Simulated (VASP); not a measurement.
# TaAl3 (I4/mmm) in VASP: a series of runs

Runs on TaAl3. Level: PBEsol. Tasks: single point.

All numbers are computed with VASP 6.6.1; they aren't measurements. Logs are shortened: lines on timing, memory, paths and dates and some standing lists are left out, and cuts for length are marked.

### 1 The cell of the first run

The structure is tetragonal, space group I4/mmm (No. 139). The conventional cell has a = 3.517 Å, b = 3.517 Å, c = 8.465 Å, α = 90.00°, β = 90.00°, γ = 90.00°. Within 3.3 Å of Ta (site symmetry 4/mmm) lie 12 Al at 2.49 to 2.75 Å. Al (site symmetry 4/mmm) has 4 Ta at 2.49 Å and 8 Al at 2.75 Å within 3.3 Å. Al (site symmetry -4m2) has 8 Al at 2.49 to 2.75 Å and 4 Ta at 2.75 Å within 3.3 Å.

### 2 Single point, PBEsol (13.09 Å³/atom)

The input, INCAR:

```
SYSTEM = TaAl3
ALGO = Fast
EDIFF = 1E-6
ENCUT = 520
GGA = PS
ISIF = 2
ISMEAR = 0
LASPH = .True.
LCHARG = .False.
LREAL = .False.
LWAVE = .False.
NBANDS = 18
NELM = 100
PREC = Accurate
SIGMA = 0.15
```

The input, KPOINTS:

```
k-points
0
Gamma
  16 16 16
  0 0 0
```

The input, POSCAR:

```
TaAl3
1.0
   -1.7587157476      1.7587157476      4.2323494465
    1.7587157476     -1.7587157476      4.2323494465
    1.7587157476      1.7587157476     -4.2323494465
Ta Al
1 3
Direct
    0.5000000000      0.5000000000      0.0000000000
    0.0000000000      0.0000000000      0.0000000000
    0.7500000000      0.2500000000      0.5000000000
    0.2500000000      0.7500000000      0.5000000000
```

Potentials or basis: VASP PAW PBE potentials, release 64 (Ta_pv, Al).

On the command line:

```console
$ cat potpaw_PBE.64/Ta_pv/POTCAR potpaw_PBE.64/Al/POTCAR > POTCAR
$ mpirun -np 1 vasp_std > vasp.out
```

OUTCAR:

```text
SYSTEM = TaAl3
   EDIFF = 1E-6
   ENCUT = 520
   GGA = PS
   ISIF = 2
   ISMEAR = 0
   LASPH = .True.
   LREAL = .False.
   NELM = 100
   PREC = Accurate

 ion  position               nearest neighbor table
   1  0.500  0.500  0.000-   2 2.49   2 2.49   2 2.49   2 2.49   4 2.75   3 2.75   4 2.75   3 2.75
                             4 2.75   4 2.75   3 2.75   3 2.75
   2  0.000  0.000  0.000-   1 2.49   1 2.49   1 2.49   1 2.49   4 2.75   3 2.75   4 2.75   4 2.75
                             3 2.75   3 2.75   4 2.75   3 2.75
   3  0.750  0.250  0.500-   4 2.49   4 2.49   4 2.49   4 2.49   2 2.75   1 2.75   2 2.75   2 2.75
                             1 2.75   1 2.75   2 2.75   1 2.75
   4  0.250  0.750  0.500-   3 2.49   3 2.49   3 2.49   3 2.49   2 2.75   1 2.75   2 2.75   1 2.75
                             2 2.75   2 2.75   1 2.75   1 2.75

  LATTYP: Found a body centered tetragonal cell.
 ALAT       =     3.5174314952
 C/A-ratio  =     2.4064999999

  Lattice vectors:

 A1 = (  -1.7587157476,   1.7587157476,   4.2323494465)
 A2 = (   1.7587157476,  -1.7587157476,   4.2323494465)
 A3 = (   1.7587157476,   1.7587157476,  -4.2323494465)

Analysis of symmetry for initial positions (statically):
=====================================================================
 Subroutine PRICEL returns:
 Original cell was already a primitive cell.

 Routine SETGRP: Setting up the symmetry group for a
 body centered tetragonal supercell.

 Subroutine GETGRP returns: Found 16 space group operations
 (whereof 16 operations were pure point group operations)
 out of a pool of 16 trial point group operations.

The static configuration has the point symmetry D_4h.

Analysis of symmetry for dynamics (positions and initial velocities):
=====================================================================
 Subroutine PRICEL returns:
 Original cell was already a primitive cell.

 Routine SETGRP: Setting up the symmetry group for a
 body centered tetragonal supercell.

 Subroutine GETGRP returns: Found 16 space group operations
 (whereof 16 operations were pure point group operations)
 out of a pool of 16 trial point group operations.

The dynamic configuration has the point symmetry D_4h.

 Subroutine INISYM returns: Found 16 space group operations
 (whereof 16 operations are pure point group operations),
 and found     1 'primitive' translations

----------------------------------------------------------------------------------------

                                     Primitive cell

  volume of cell :      52.3640

  direct lattice vectors                    reciprocal lattice vectors
    -1.758715748  1.758715748  4.232349446     0.000000000  0.284298358  0.118137693
     1.758715748 -1.758715748  4.232349446     0.284298358  0.000000000  0.118137693
     1.758715748  1.758715748 -4.232349446     0.284298358  0.284298358  0.000000000

  length of vectors
     4.909067528  4.909067528  4.909067528     0.307866970  0.307866970  0.402058594

  position of ions in fractional coordinates (direct lattice)
     0.500000000  0.500000000  0.000000000
     0.000000000  0.000000000  0.000000000
     0.750000000  0.250000000  0.500000000
     0.250000000  0.750000000  0.500000000

  ion indices of the primitive-cell ions
   primitive index   ion index
                 1           1
                 2           2
                 3           3
                 4           4

----------------------------------------------------------------------------------------

 KPOINTS: k-points

Automatic generation of k-mesh.
 Grid dimensions read from file:
 generate k-points for:   16   16   16

 Generating k-lattice:

  Cartesian coordinates                     Fractional coordinates (reciprocal lattice)
     0.000000000  0.017768647  0.007383606     0.062500000  0.000000000  0.000000000
     0.017768647  0.000000000  0.007383606     0.000000000  0.062500000  0.000000000
     0.017768647  0.017768647  0.000000000     0.000000000  0.000000000  0.062500000

  Length of vectors
     0.019241686  0.019241686  0.025128662

  Shift w.r.t. Gamma in fractional coordinates (k-lattice)
     0.000000000  0.000000000  0.000000000

 Subroutine IBZKPT returns following result:
 ===========================================

 Found    349 irreducible k-points:

 Following reciprocal coordinates:
            Coordinates               Weight
  0.000000  0.000000  0.000000      1.000000
  0.062500 -0.000000  0.000000      8.000000
  0.125000 -0.000000  0.000000      8.000000
  0.187500 -0.000000  0.000000      8.000000
  0.250000 -0.000000  0.000000      8.000000
  0.312500 -0.000000  0.000000      8.000000
[... 16 lines left out ...]
 -0.125000  0.062500 -0.000000     16.000000
 -0.062500  0.062500  0.000000      4.000000
 [... further k-points ...]
   k-points           NKPTS =    349   k-points in BZ     NKDIM =    349   number of bands    NBANDS=     18
   number of dos      NEDOS =    301   number of ions     NIONS =      4
   total plane-waves  NPLWV =  64000
   dimension x,y,z NGX =    40 NGY =   40 NGZ =   40
   dimension x,y,z NGXF=    80 NGYF=   80 NGZF=   80
   ions per type =               1   3
   NGX,Y,Z   is equivalent  to a cutoff of  13.55, 13.55, 13.55 a.u.
   NGXF,Y,Z  is equivalent  to a cutoff of  27.09, 27.09, 27.09 a.u.
 SYSTEM =  TaAl3
   PREC   = accura    normal or accurate (medium, high low for compatibility)
   ISTART =      0    job   : 0-new  1-cont  2-samecut
   ICHARG =      2    charge: 1-file 2-atom 10-const
   ISPIN  =      1    spin polarized calculation?
   LNONCOLLINEAR =      F non collinear calculations
   LSORBIT =      F    spin-orbit coupling
   LASPH  =      T    aspherical Exc in radial PAW
   ENCUT  =  520.0 eV  38.22 Ry    6.18 a.u.   9.13  9.13  9.13*2*pi/ulx,y,z
   NELM   =    100;   NELMIN=  2; NELMDL= -5     # of ELM steps
   EDIFF  = 0.1E-05   stopping-criterion for ELM
   LREAL  =      F    real-space projection
   EDIFFG = 0.1E-04   stopping-criterion for IOM
   NSW    =      0    number of steps for IOM
   IBRION =     -1    ionic relax: 0-MD 1-quasi-New 2-CG
   NFREE  =      0    steps in history (QN), initial steepest desc. (CG)
   ISIF   =      2    stress and relaxation
   ISYM   =      2    0-nonsym 1-usesym 2-fastsym
   POTIM  = 0.5000    time-step for ionic-motion
   TEBEG  =    0.0;   TEEND  =   0.0 temperature during run
   PSTRESS=    0.0 pullay stress
   NELECT =      20.0000    total number of electrons
   NUPDOWN=      -1.0000    fix difference up-down
   EMIN   =  10.00;   EMAX   =-10.00  energy-range for DOS
   EFERMI =   0.00;   METHOD = LEGACY
   ISMEAR =     0;   SIGMA  =   0.15  broadening in eV -4-tet -1-fermi 0-gaus
   EFERMI_NEDOS =   21; number of points for ismear=-14 and -15
   IALGO  =     68    algorithm
   IMIX   =      4    mixing-type and parameters
     AMIX     =   0.40;   BMIX     =  1.00
     AMIX_MAG =   1.60;   BMIX_MAG =  1.00
  volume/ion in A,a.u.               =      13.09        88.34
  Fermi-wavevector in a.u.,A,eV,Ry     =   1.187792  2.244602 19.195792  1.410851
  Thomas-Fermi vector in A             =   2.323936
   LORBIT       =      0    0 simple, 1 ext, 2 COOP (PROOUT), +10 PAW based schemes
   GGA     = PS    functional components
   LHFCALC =     F    Hartree Fock is set to
   AEXX    =    0.0000 exact exchange contribution
   IVDW    =     0    specifies the selected vdW correction
   LEPSILON=     F    determine dielectric tensor
   LRPA    =     F    only Hartree local field effects (RPA)
 non-spin polarized calculation
 RMM-DIIS sequential band-by-band and
 Gauss-broadening in eV      SIGMA  =   0.15
  energy-cutoff  :      520.00
  volume of cell :       52.36
 maximum number of plane-waves:      1444
 NGX is ok and might be reduce to    40
   NGX = 19   NGY = 19   NGZ = 19

 number of electron      20.0000000 magnetization

 Free energy of the ion-electron system (eV)
  ---------------------------------------------------
  ext. energy  EPLUGINS =         0.00000000
  ---------------------------------------------------
  free energy    TOTEN  =       -24.88213777 eV

  energy without entropy =      -24.87542052  energy(sigma->0) =      -24.87877914

 E-fermi :   9.9938     XC(G=0): -11.9997

 val. band max:        9.9803027383   @ k =  -0.3750   0.3750   0.3125
 cond. band min:       9.9995935671   @ k =  -0.3125   0.3125   0.3125
 fundamental gap:      0.0192908287
 Fermi energy:         9.9938145520

 k-point     1 :       0.0000    0.0000    0.0000
  band No.  band energies     occupation
      1     -23.8182      2.00000
      2     -23.8182      2.00000
      3     -23.7037      2.00000
      4      -2.1550      2.00000
      5       4.8139      2.00000
      6       6.0385      2.00000
[... 10 lines left out ...]
     17      15.6326      0.00000
     18      18.3801      0.00000

 k-point     2 :       0.0625   -0.0000    0.0000
  band No.  band energies     occupation
      1     -23.8239      2.00000
      2     -23.8179      2.00000
      3     -23.7034      2.00000
      4      -2.0903      2.00000
      5       4.7606      2.00000
      6       6.0539      2.00000
[... 10 lines left out ...]
     17      15.7864      0.00000
     18      18.5043      0.00000

 k-point     3 :       0.1250   -0.0000    0.0000
  band No.  band energies     occupation
      1     -23.8400      2.00000
      2     -23.8169      2.00000
      3     -23.7023      2.00000
      4      -1.8977      2.00000
      5       4.6136      2.00000
      6       6.0098      2.00000
[... 10 lines left out ...]
     17      16.2137      0.00000
     18      18.5566      0.00000

 k-point     4 :       0.1875   -0.0000    0.0000
  band No.  band energies     occupation
      1     -23.8640      2.00000
      2     -23.8155      2.00000
      3     -23.7008      2.00000
      4      -1.5824      2.00000
      5       4.3893      2.00000
      6       5.7264      2.00000
[... 375 lines left out ...]
      4      -1.5752      2.00000
      5       4.7139      2.00000
      6       5.6858      2.00000
[... 10 lines left out ...]
     17      16.5958      0.00000
     18      17.3693      0.00000

 k-point    23 :      -0.1250    0.0625   -0.0000
  band No.  band energies     occupation
      1     -23.8396      2.00000
      2     -23.8225      2.00000
      3     -23.7016      2.00000
      4      -1.8716      2.00000
      5       4.9307      2.00000
      6       5.7910      2.00000
[... 10 lines left out ...]
     17      16.2327      0.00000
     18      17.8973      0.00000

 k-point    24 :      -0.0625    0.0625    0.0000
  band No.  band energies     occupation
      1     -23.8241      2.00000
      2     -23.8229      2.00000
      3     -23.7028      2.00000
      4      -2.0448      2.00000
      5       4.9213      2.00000
      6       5.8850      2.00000
[... 10 lines left out ...]
     17      15.8597      0.00000
     18      18.4750      0.00000

 [... further k-points ...]

------------------------ aborting loop because EDIFF is reached ----------------------------------------

  FORCE on cell =-STRESS in cart. coord.  units (eV):
  Direction    XX          YY          ZZ          XY          YZ          ZX
  --------------------------------------------------------------------------------------
  -------------------------------------------------------------------------------------
  Total       15.1878008     15.1878008      4.8587643      0.0000000      0.0000000      0.0000000
  in kB      464.6999869    464.6999869    148.6632435      0.0000000      0.0000000      0.0000000
  external PRESSURE =     359.3544058 kB  Pullay stress =       0.0000000 kB

 VOLUME and BASIS-vectors are now :
 -----------------------------------------------------------------------------
  energy-cutoff  :      520.00
  volume of cell :       52.36
      direct lattice vectors                 reciprocal lattice vectors
    -1.758715748  1.758715748  4.232349446     0.000000000  0.284298358  0.118137693
     1.758715748 -1.758715748  4.232349446     0.284298358  0.000000000  0.118137693
     1.758715748  1.758715748 -4.232349446     0.284298358  0.284298358  0.000000000

 POSITION                                       TOTAL-FORCE (eV/Angst)
 -----------------------------------------------------------------------------------
      0.00000      0.00000      4.23235        -0.000000      0.000000      0.000000
      0.00000      0.00000      0.00000        -0.000000      0.000000      0.000000
      0.00000      1.75872      2.11617         0.000000     -0.000000      0.000000
      1.75872      0.00000      2.11617        -0.000000     -0.000000     -0.000000
 -----------------------------------------------------------------------------------
    total drift:                               -0.000000     -0.000000      0.000000

  FREE ENERGIE OF THE ION-ELECTRON SYSTEM (eV)
  ---------------------------------------------------
  free  energy   TOTEN  =       -24.8821377656 eV

  energy  without entropy=      -24.8754205174  energy(sigma->0) =      -24.87877914
```

Wall time 5.6 min (1 thread of AMD EPYC 9R45 (Zen 5), shared host); peak memory 0.45 GiB.

Results:

```yaml
Free_energy: -24.8821 eV
Pressure: 35.9 GPa
Band_gap_on_the_k_mesh: zero (bands 10 and 11 overlap by 0.83 eV)
```

Stress tensor (GPa, compression positive):
```
46.47  0.00  0.00
 0.00 46.47  0.00
 0.00  0.00 14.87
```

Caveat: the stress differs along the axes, from 15 to 46 GPa; the PAW data sets were made with another functional, which shifts forces and pressure a little; spin-orbit coupling is left out, which moves the levels of the heavy elements.

### 3 Single point, PBEsol (13.09 Å³/atom)

The input, INCAR:

```
PREC     = Accurate       # precision mode
ENCUT    = 520            # plane-wave cutoff, eV
EDIFF    = 1E-6           # SCF threshold, eV
ISMEAR   = 0              # smearing method
SIGMA    = 0.15           # smearing width, eV
LREAL    = F              # projectors in reciprocal space
LASPH    = T              # aspherical terms in the spheres
NELM     = 100            # most SCF steps
ALGO     = Fast           # electronic algorithm
ISIF     = 2              # what is computed and relaxed
LWAVE    = F              # write WAVECAR
LCHARG   = F              # write CHGCAR
GGA      = PS             # functional
NBANDS   = 18             # bands
```

The input, KPOINTS:

```
regular mesh
0
Gamma
  16 16 16
```

The input, POSCAR:

```
TaAl3
1.0
   -1.8064816300      1.8064816300      4.0114900899
    1.8064816300     -1.8064816300      4.0114900899
    1.8064816300      1.8064816300     -4.0114900899
Ta Al
1 3
Direct
    0.5000000000      0.5000000000      0.0000000000
    0.0000000000      0.0000000000      0.0000000000
    0.7500000000      0.2500000000      0.5000000000
    0.2500000000      0.7500000000      0.5000000000
```

Potentials or basis: VASP PAW PBE potentials, release 64 (Ta_pv, Al).

On the command line:

```console
$ cat potpaw_PBE.64/Ta_pv/POTCAR potpaw_PBE.64/Al/POTCAR > POTCAR
$ mpirun -np 1 vasp_std > vasp.out
```

Run time: 4 min. Hardware: 1 thread of AMD EPYC 9R45 (Zen 5), shared host; peak memory 0.42 GiB.

It converged, with:

| Quantity | Value |
| --- | --- |
| Free energy | -25.1639 eV |
| Pressure | 34.6 GPa |
| Band gap on the k mesh | zero (bands 10 and 11 overlap by 0.55 eV) |

Stress tensor (GPa, compression positive):
```
34.95  0.00  0.00
 0.00 34.95  0.00
 0.00  0.00 33.82
```

Levels at points of the mesh, in eV from the Fermi level:
| k point | band 6 | band 7 | band 8 | band 9 | band 10 | band 11 | band 12 | band 13 | band 14 | band 15 |
| --- | --- | --- | --- | --- | --- | --- | --- | --- | --- | --- |
| (0.00, 0.00, 0.00) | -3.53 | -3.24 | -2.59 | -2.59 | 0.18 | 1.77 | 1.77 | 2.10 | 2.82 | 5.53 |
| (0.50, 0.00, 0.00) | -5.46 | -3.16 | -2.58 | -1.64 | -0.38 | 1.88 | 2.15 | 2.86 | 3.69 | 4.91 |
| (0.50, 0.50, 0.00) | -5.63 | -4.68 | -3.65 | -3.06 | -2.55 | 1.62 | 2.68 | 2.89 | 3.48 | 3.85 |
| (0.50, 0.50, 0.50) | -4.05 | -1.55 | -1.27 | -1.27 | -0.14 | -0.14 | 0.46 | 3.19 | 6.12 | 6.34 |

Caveat: the cell stands under pressure; the PAW data sets were made with another functional, which shifts forces and pressure a little; spin-orbit coupling is left out, which moves the levels of the heavy elements.

### 4 Single point, PBEsol (13.92 Å³/atom)

This run uses another cell than the first one, of 13.92 Å³/atom.

The input, INCAR:

```
ALGO     = Fast           # electronic algorithm
EDIFF    = 1E-6           # SCF threshold, eV
ENCUT    = 520            # plane-wave cutoff, eV
GGA      = PS             # functional
ISIF     = 2              # what is computed and relaxed
ISMEAR   = 0              # smearing method
LASPH    = True           # aspherical terms in the spheres
LCHARG   = False          # write CHGCAR
LREAL    = False          # projectors in reciprocal space
LWAVE    = False          # write WAVECAR
NBANDS   = 18             # bands
NELM     = 100            # most SCF steps
PREC     = Accurate       # precision mode
SIGMA    = 0.15           # smearing width, eV
```

The input, KPOINTS:

```
k-points
0
Gamma
  16 16 16
```

The input, POSCAR:

```
TaAl3
1.0
   -1.9195352464      1.9195352464      3.7784131790
    1.9195352464     -1.9195352464      3.7784131790
    1.9195352464      1.9195352464     -3.7784131790
Ta Al
1 3
Direct
    0.5000000000      0.5000000000      0.0000000000
    0.0000000000      0.0000000000      0.0000000000
    0.7500000000      0.2500000000      0.5000000000
    0.2500000000      0.7500000000      0.5000000000
```

On the command line:

```console
$ cat potpaw_PBE.64/Ta_pv/POTCAR potpaw_PBE.64/Al/POTCAR > POTCAR
$ mpirun -np 1 vasp_std > vasp.out
```

It took 4.2 min on 1 thread of AMD EPYC 9R45 (Zen 5), shared host; peak memory 0.43 GiB.

It converged, with:

| Item | Value |
| --- | --- |
| Free energy | -25.2753 eV |
| Pressure | 20.9 GPa |
| Band gap on the k mesh | zero (bands 10 and 11 overlap by 0.36 eV) |

Stress tensor (GPa, compression positive):
```
10.86  0.00  0.00
 0.00 10.86  0.00
 0.00  0.00 41.06
```

Levels at points of the mesh, in eV from the Fermi level:
```tsv
k point	band 8	band 9	band 10	band 11	band 12	band 13
(0.00, 0.00, 0.00)	-2.82	-2.10	-0.09	1.07	1.07	2.05
(0.50, 0.00, 0.00)	-2.50	-1.01	-0.50	1.33	1.41	2.08
(0.50, 0.50, 0.00)	-3.27	-3.15	-1.79	1.06	1.89	3.93
(0.50, 0.50, 0.50)	-1.89	-1.39	-0.02	-0.02	0.38	3.86
```

Caveat: the stress differs along the axes, from 11 to 41 GPa; the PAW data sets were made with another functional, which shifts forces and pressure a little; spin-orbit coupling is left out, which moves the levels of the heavy elements.

(Continued in part 2 of 2.)
